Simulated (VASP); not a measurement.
# SbPd (P6_3/mmc) in VASP: notebook

SbPd is run at these levels: PBEsol; tasks: single point.

Everything below comes from runs of VASP 6.6.1. Logs are shortened: lines on timing, memory, paths and dates and some standing lists are left out, and cuts for length are marked.

### 1 The cell of the first run

Symmetry: P6_3/mmc, No. 194, hexagonal system. Conventional cell: a = 3.915 Å, b = 3.915 Å, c = 5.346 Å, α = 90.00°, β = 90.00°, γ = 120.00°. Within 3.6 Å of Sb (site symmetry -6m2) lie 6 Pd at 2.63 Å and 6 Sb at 3.50 Å. Within 3.5 Å of Pd (site symmetry -3m) lie 6 Sb at 2.63 Å and 2 Pd at 2.67 Å.

### 2 Single point, PBEsol (17.74 Å³/atom)

The input, INCAR:

```
SYSTEM = SbPd
PREC     = Accurate       ! precision mode
ENCUT    = 520            ! plane-wave cutoff, eV
EDIFF    = 1E-7           ! SCF threshold, eV
ISMEAR   = 0              ! smearing method
SIGMA    = 0.1            ! smearing width, eV
LREAL    = .FALSE.        ! projectors in reciprocal space
LASPH    = .TRUE.         ! aspherical terms in the spheres
NELM     = 100            ! most SCF steps
ALGO     = Normal         ! electronic algorithm
ISIF     = 2              ! what is computed and relaxed
LWAVE    = .FALSE.        ! write WAVECAR
LCHARG   = .FALSE.        ! write CHGCAR
GGA      = PS             ! functional
NBANDS   = 23             ! bands
```

The input, KPOINTS:

```
Automatic mesh
0
G
  12 12 8
  0 0 0
```

The input, POSCAR:

```
SbPd
1.0
    3.9149617052      0.0000000000      0.0000000000
   -1.9574808526      3.3904562916      0.0000000000
    0.0000000000      0.0000000000      5.3459178409
Sb Pd
2 2
Direct
    0.3333333333      0.6666666667      0.2500000000
    0.6666666667      0.3333333333      0.7500000000
    0.0000000000      0.0000000000      0.0000000000
    0.0000000000      0.0000000000      0.5000000000
```

Potentials or basis: VASP PAW PBE potentials, release 64 (Sb, Pd).

On the command line:

```
> cat potpaw_PBE.64/Sb/POTCAR potpaw_PBE.64/Pd/POTCAR > POTCAR
> mpirun -np 1 vasp_std > vasp.out
```

OUTCAR:

```text
SYSTEM = SbPd
   PREC = Accurate
   ENCUT = 520
   EDIFF = 1E-7
   ISMEAR = 0
   LREAL = .FALSE.
   LASPH = .TRUE.
   NELM = 100
   ISIF = 2
   GGA = PS

 ion  position               nearest neighbor table
   1  0.333  0.667  0.250-   3 2.63   4 2.63   3 2.63   4 2.63   3 2.63   4 2.63   2 3.50   2 3.50
                             2 3.50   2 3.50   2 3.50   2 3.50
   2  0.667  0.333  0.750-   3 2.63   4 2.63   3 2.63   4 2.63   3 2.63   4 2.63   1 3.50   1 3.50
                             1 3.50   1 3.50   1 3.50   1 3.50
   3  0.000  0.000  0.000-   1 2.63   2 2.63   2 2.63   1 2.63   2 2.63   1 2.63   4 2.67   4 2.67

   4  0.000  0.000  0.500-   1 2.63   2 2.63   2 2.63   1 2.63   2 2.63   1 2.63   3 2.67   3 2.67

  LATTYP: Found a hexagonal cell.
 ALAT       =     3.9149617052
 C/A-ratio  =     1.3655096125

  Lattice vectors:

 A1 = (   3.9149617052,   0.0000000000,   0.0000000000)
 A2 = (  -1.9574808526,   3.3904562916,   0.0000000000)
 A3 = (   0.0000000000,   0.0000000000,   5.3459178409)

Analysis of symmetry for initial positions (statically):
=====================================================================
 Subroutine PRICEL returns:
 Original cell was already a primitive cell.

 Routine SETGRP: Setting up the symmetry group for a
 hexagonal supercell.

 Subroutine GETGRP returns: Found 24 space group operations
 (whereof 12 operations were pure point group operations)
 out of a pool of 24 trial point group operations.

The static configuration has the point symmetry D_3d.
 The point group associated with its full space group is D_6h.

Analysis of symmetry for dynamics (positions and initial velocities):
=====================================================================
 Subroutine PRICEL returns:
 Original cell was already a primitive cell.

 Routine SETGRP: Setting up the symmetry group for a
 hexagonal supercell.

 Subroutine GETGRP returns: Found 24 space group operations
 (whereof 12 operations were pure point group operations)
 out of a pool of 24 trial point group operations.

The dynamic configuration has the point symmetry D_3d.
 The point group associated with its full space group is D_6h.

 Subroutine INISYM returns: Found 24 space group operations
 (whereof 12 operations are pure point group operations),
 and found     1 'primitive' translations

----------------------------------------------------------------------------------------

                                     Primitive cell

  volume of cell :      70.9591

  direct lattice vectors                    reciprocal lattice vectors
     3.914961705  0.000000000  0.000000000     0.255430340  0.147472776  0.000000000
[... 95 lines left out ...]
   NFREE  =      0    steps in history (QN), initial steepest desc. (CG)
   ISIF   =      2    stress and relaxation
   ISYM   =      2    0-nonsym 1-usesym 2-fastsym
   POTIM  = 0.5000    time-step for ionic-motion
   TEBEG  =    0.0;   TEEND  =   0.0 temperature during run
   PSTRESS=    0.0 pullay stress
   NELECT =      30.0000    total number of electrons
   NUPDOWN=      -1.0000    fix difference up-down
   EMIN   =  10.00;   EMAX   =-10.00  energy-range for DOS
   EFERMI =   0.00;   METHOD = LEGACY
   ISMEAR =     0;   SIGMA  =   0.10  broadening in eV -4-tet -1-fermi 0-gaus
   EFERMI_NEDOS =   21; number of points for ismear=-14 and -15
   IALGO  =     38    algorithm
   IMIX   =      4    mixing-type and parameters
     AMIX     =   0.40;   BMIX     =  1.00
     AMIX_MAG =   1.60;   BMIX_MAG =  1.00
  volume/ion in A,a.u.               =      17.74       119.71
  Fermi-wavevector in a.u.,A,eV,Ry     =   1.228700  2.321907 20.540773  1.509704
  Thomas-Fermi vector in A             =   2.363616
   LORBIT       =      0    0 simple, 1 ext, 2 COOP (PROOUT), +10 PAW based schemes
   GGA     = PS    functional components
   LHFCALC =     F    Hartree Fock is set to
   AEXX    =    0.0000 exact exchange contribution
   IVDW    =     0    specifies the selected vdW correction
   LEPSILON=     F    determine dielectric tensor
   LRPA    =     F    only Hartree local field effects (RPA)
 non-spin polarized calculation
 Gauss-broadening in eV      SIGMA  =   0.10
  energy-cutoff  :      520.00
  volume of cell :       70.96
 maximum number of plane-waves:      1945
 NGX is ok and might be reduce to    30
   NGX = 15   NGY = 15   NGZ = 19

 number of electron      29.9999989 magnetization

 Free energy of the ion-electron system (eV)
  ---------------------------------------------------
  ext. energy  EPLUGINS =         0.00000000
  ---------------------------------------------------
  free energy    TOTEN  =       -22.34023399 eV

  energy without entropy =      -22.33510773  energy(sigma->0) =      -22.33767086

 E-fermi :  11.6461     XC(G=0): -12.1369

 val. band max:       11.6353935581   @ k =   0.1667   0.0833   0.2500
 cond. band min:      11.6895866808   @ k =   0.1667   0.1667   0.3750
 fundamental gap:      0.0541931228
 Fermi energy:        11.6460553781

 k-point     1 :       0.0000    0.0000    0.0000
  band No.  band energies     occupation
      1      -1.7217      2.00000
      2       2.4402      2.00000
      3       4.3759      2.00000
      4       5.3276      2.00000
      5       5.3276      2.00000
      6       5.7563      2.00000
[... 613 lines left out ...]
     22      19.1015      0.00000
     23      20.5523      0.00000

 [... further k-points ...]

------------------------ aborting loop because EDIFF is reached ----------------------------------------

  FORCE on cell =-STRESS in cart. coord.  units (eV):
  Direction    XX          YY          ZZ          XY          YZ          ZX
  --------------------------------------------------------------------------------------
  -------------------------------------------------------------------------------------
  Total        9.4858510      9.4858510      9.5427583      0.0000000      0.0000000     -0.0000000
  in kB      214.1800081    214.1800082    215.4649122      0.0000000      0.0000000     -0.0000000
  external PRESSURE =     214.6083095 kB  Pullay stress =       0.0000000 kB

 VOLUME and BASIS-vectors are now :
 -----------------------------------------------------------------------------
  energy-cutoff  :      520.00
  volume of cell :       70.96
      direct lattice vectors                 reciprocal lattice vectors
     3.914961705  0.000000000  0.000000000     0.255430340  0.147472776  0.000000000
    -1.957480853  3.390456292  0.000000000     0.000000000  0.294945551  0.000000000
     0.000000000  0.000000000  5.345917841     0.000000000  0.000000000  0.187058617

 POSITION                                       TOTAL-FORCE (eV/Angst)
 -----------------------------------------------------------------------------------
     -0.00000      2.26030      1.33648        -0.000000     -0.000000      0.000000
      1.95748      1.13015      4.00944         0.000000      0.000000      0.000000
      0.00000      0.00000      0.00000         0.000000      0.000000      0.000000
      0.00000      0.00000      2.67296         0.000000      0.000000      0.000000
 -----------------------------------------------------------------------------------
    total drift:                               -0.000000      0.000000      0.000000

  FREE ENERGIE OF THE ION-ELECTRON SYSTEM (eV)
  ---------------------------------------------------
  free  energy   TOTEN  =       -22.3402339891 eV

  energy  without entropy=      -22.3351077255  energy(sigma->0) =      -22.33767086
```

OSZICAR:

```text
N       E                     dE             d eps       ncg     rms          rms(c)
DAV:   1     0.174274777419E+03    0.17427E+03   -0.12763E+04  4370   0.116E+03
DAV:   2    -0.166080509358E+02   -0.19088E+03   -0.18133E+03  5035   0.252E+02
DAV:   3    -0.228459637487E+02   -0.62379E+01   -0.61479E+01  5274   0.491E+01
DAV:   4    -0.229179530924E+02   -0.71989E-01   -0.71951E-01  4909   0.553E+00
DAV:   5    -0.229195656947E+02   -0.16126E-02   -0.16126E-02  5386   0.873E-01    0.144E+01
DAV:   6    -0.224886466441E+02    0.43092E+00   -0.16403E+00  4734   0.120E+01    0.702E+00
DAV:   7    -0.223783682948E+02    0.11028E+00   -0.28553E-01  4594   0.536E+00    0.393E+00
DAV:   8    -0.223407063377E+02    0.37662E-01   -0.85345E-02  4951   0.254E+00    0.210E-01
DAV:   9    -0.223403550734E+02    0.35126E-03   -0.27970E-03  4930   0.348E-01    0.150E-01
DAV:  10    -0.223402476179E+02    0.10746E-03   -0.68316E-04  4713   0.166E-01    0.492E-02
DAV:  11    -0.223402342426E+02    0.13375E-04   -0.26307E-05  5329   0.378E-02    0.201E-02
DAV:  12    -0.223402347112E+02   -0.46863E-06   -0.12749E-06  4881   0.739E-03    0.632E-03
DAV:  13    -0.223402340459E+02    0.66533E-06   -0.61551E-07  4972   0.676E-03    0.180E-03
DAV:  14    -0.223402339891E+02    0.56763E-07   -0.68795E-08  2605   0.163E-03
   1 F= -.22340234E+02 E0= -.22337671E+02  d E =-.512626E-02
```

It took 74 s on 1 thread of AMD EPYC 9R45 (Zen 5), shared host; peak memory 0.25 GiB.

Results:

- Free energy: -22.3402 eV
- Pressure: 21.5 GPa
- Band gap on the k mesh: zero (bands 15 and 16 overlap by 4.78 eV)

Levels at points of the mesh, in eV from the Fermi level:
| k point | band 12 | band 13 | band 14 | band 15 | band 16 | band 17 | band 18 | band 19 |
| --- | --- | --- | --- | --- | --- | --- | --- | --- |
| (0.00, 0.00, 0.00) | -2.88 | -0.11 | 0.51 | 0.51 | 2.88 | 2.94 | 3.57 | 3.57 |
| (0.50, 0.00, 0.00) | -3.06 | -2.89 | -2.85 | -2.82 | -0.48 | 1.74 | 4.41 | 4.59 |
| (0.00, 0.00, 0.50) | -4.10 | -0.44 | -0.44 | 2.57 | 2.57 | 2.57 | 2.57 | 5.27 |
| (0.50, 0.00, 0.50) | -3.73 | -3.33 | -3.33 | 0.32 | 0.32 | 2.24 | 2.24 | 4.73 |

Caveat: the cell stands under pressure; the PAW data sets were made with another functional, which shifts forces and pressure a little; spin-orbit coupling is left out, which moves the levels of the heavy elements.

(Part 1 of 3 ends here.)

The gap in the log of VASP goes by the Fermi energy; the results here count the filled bands.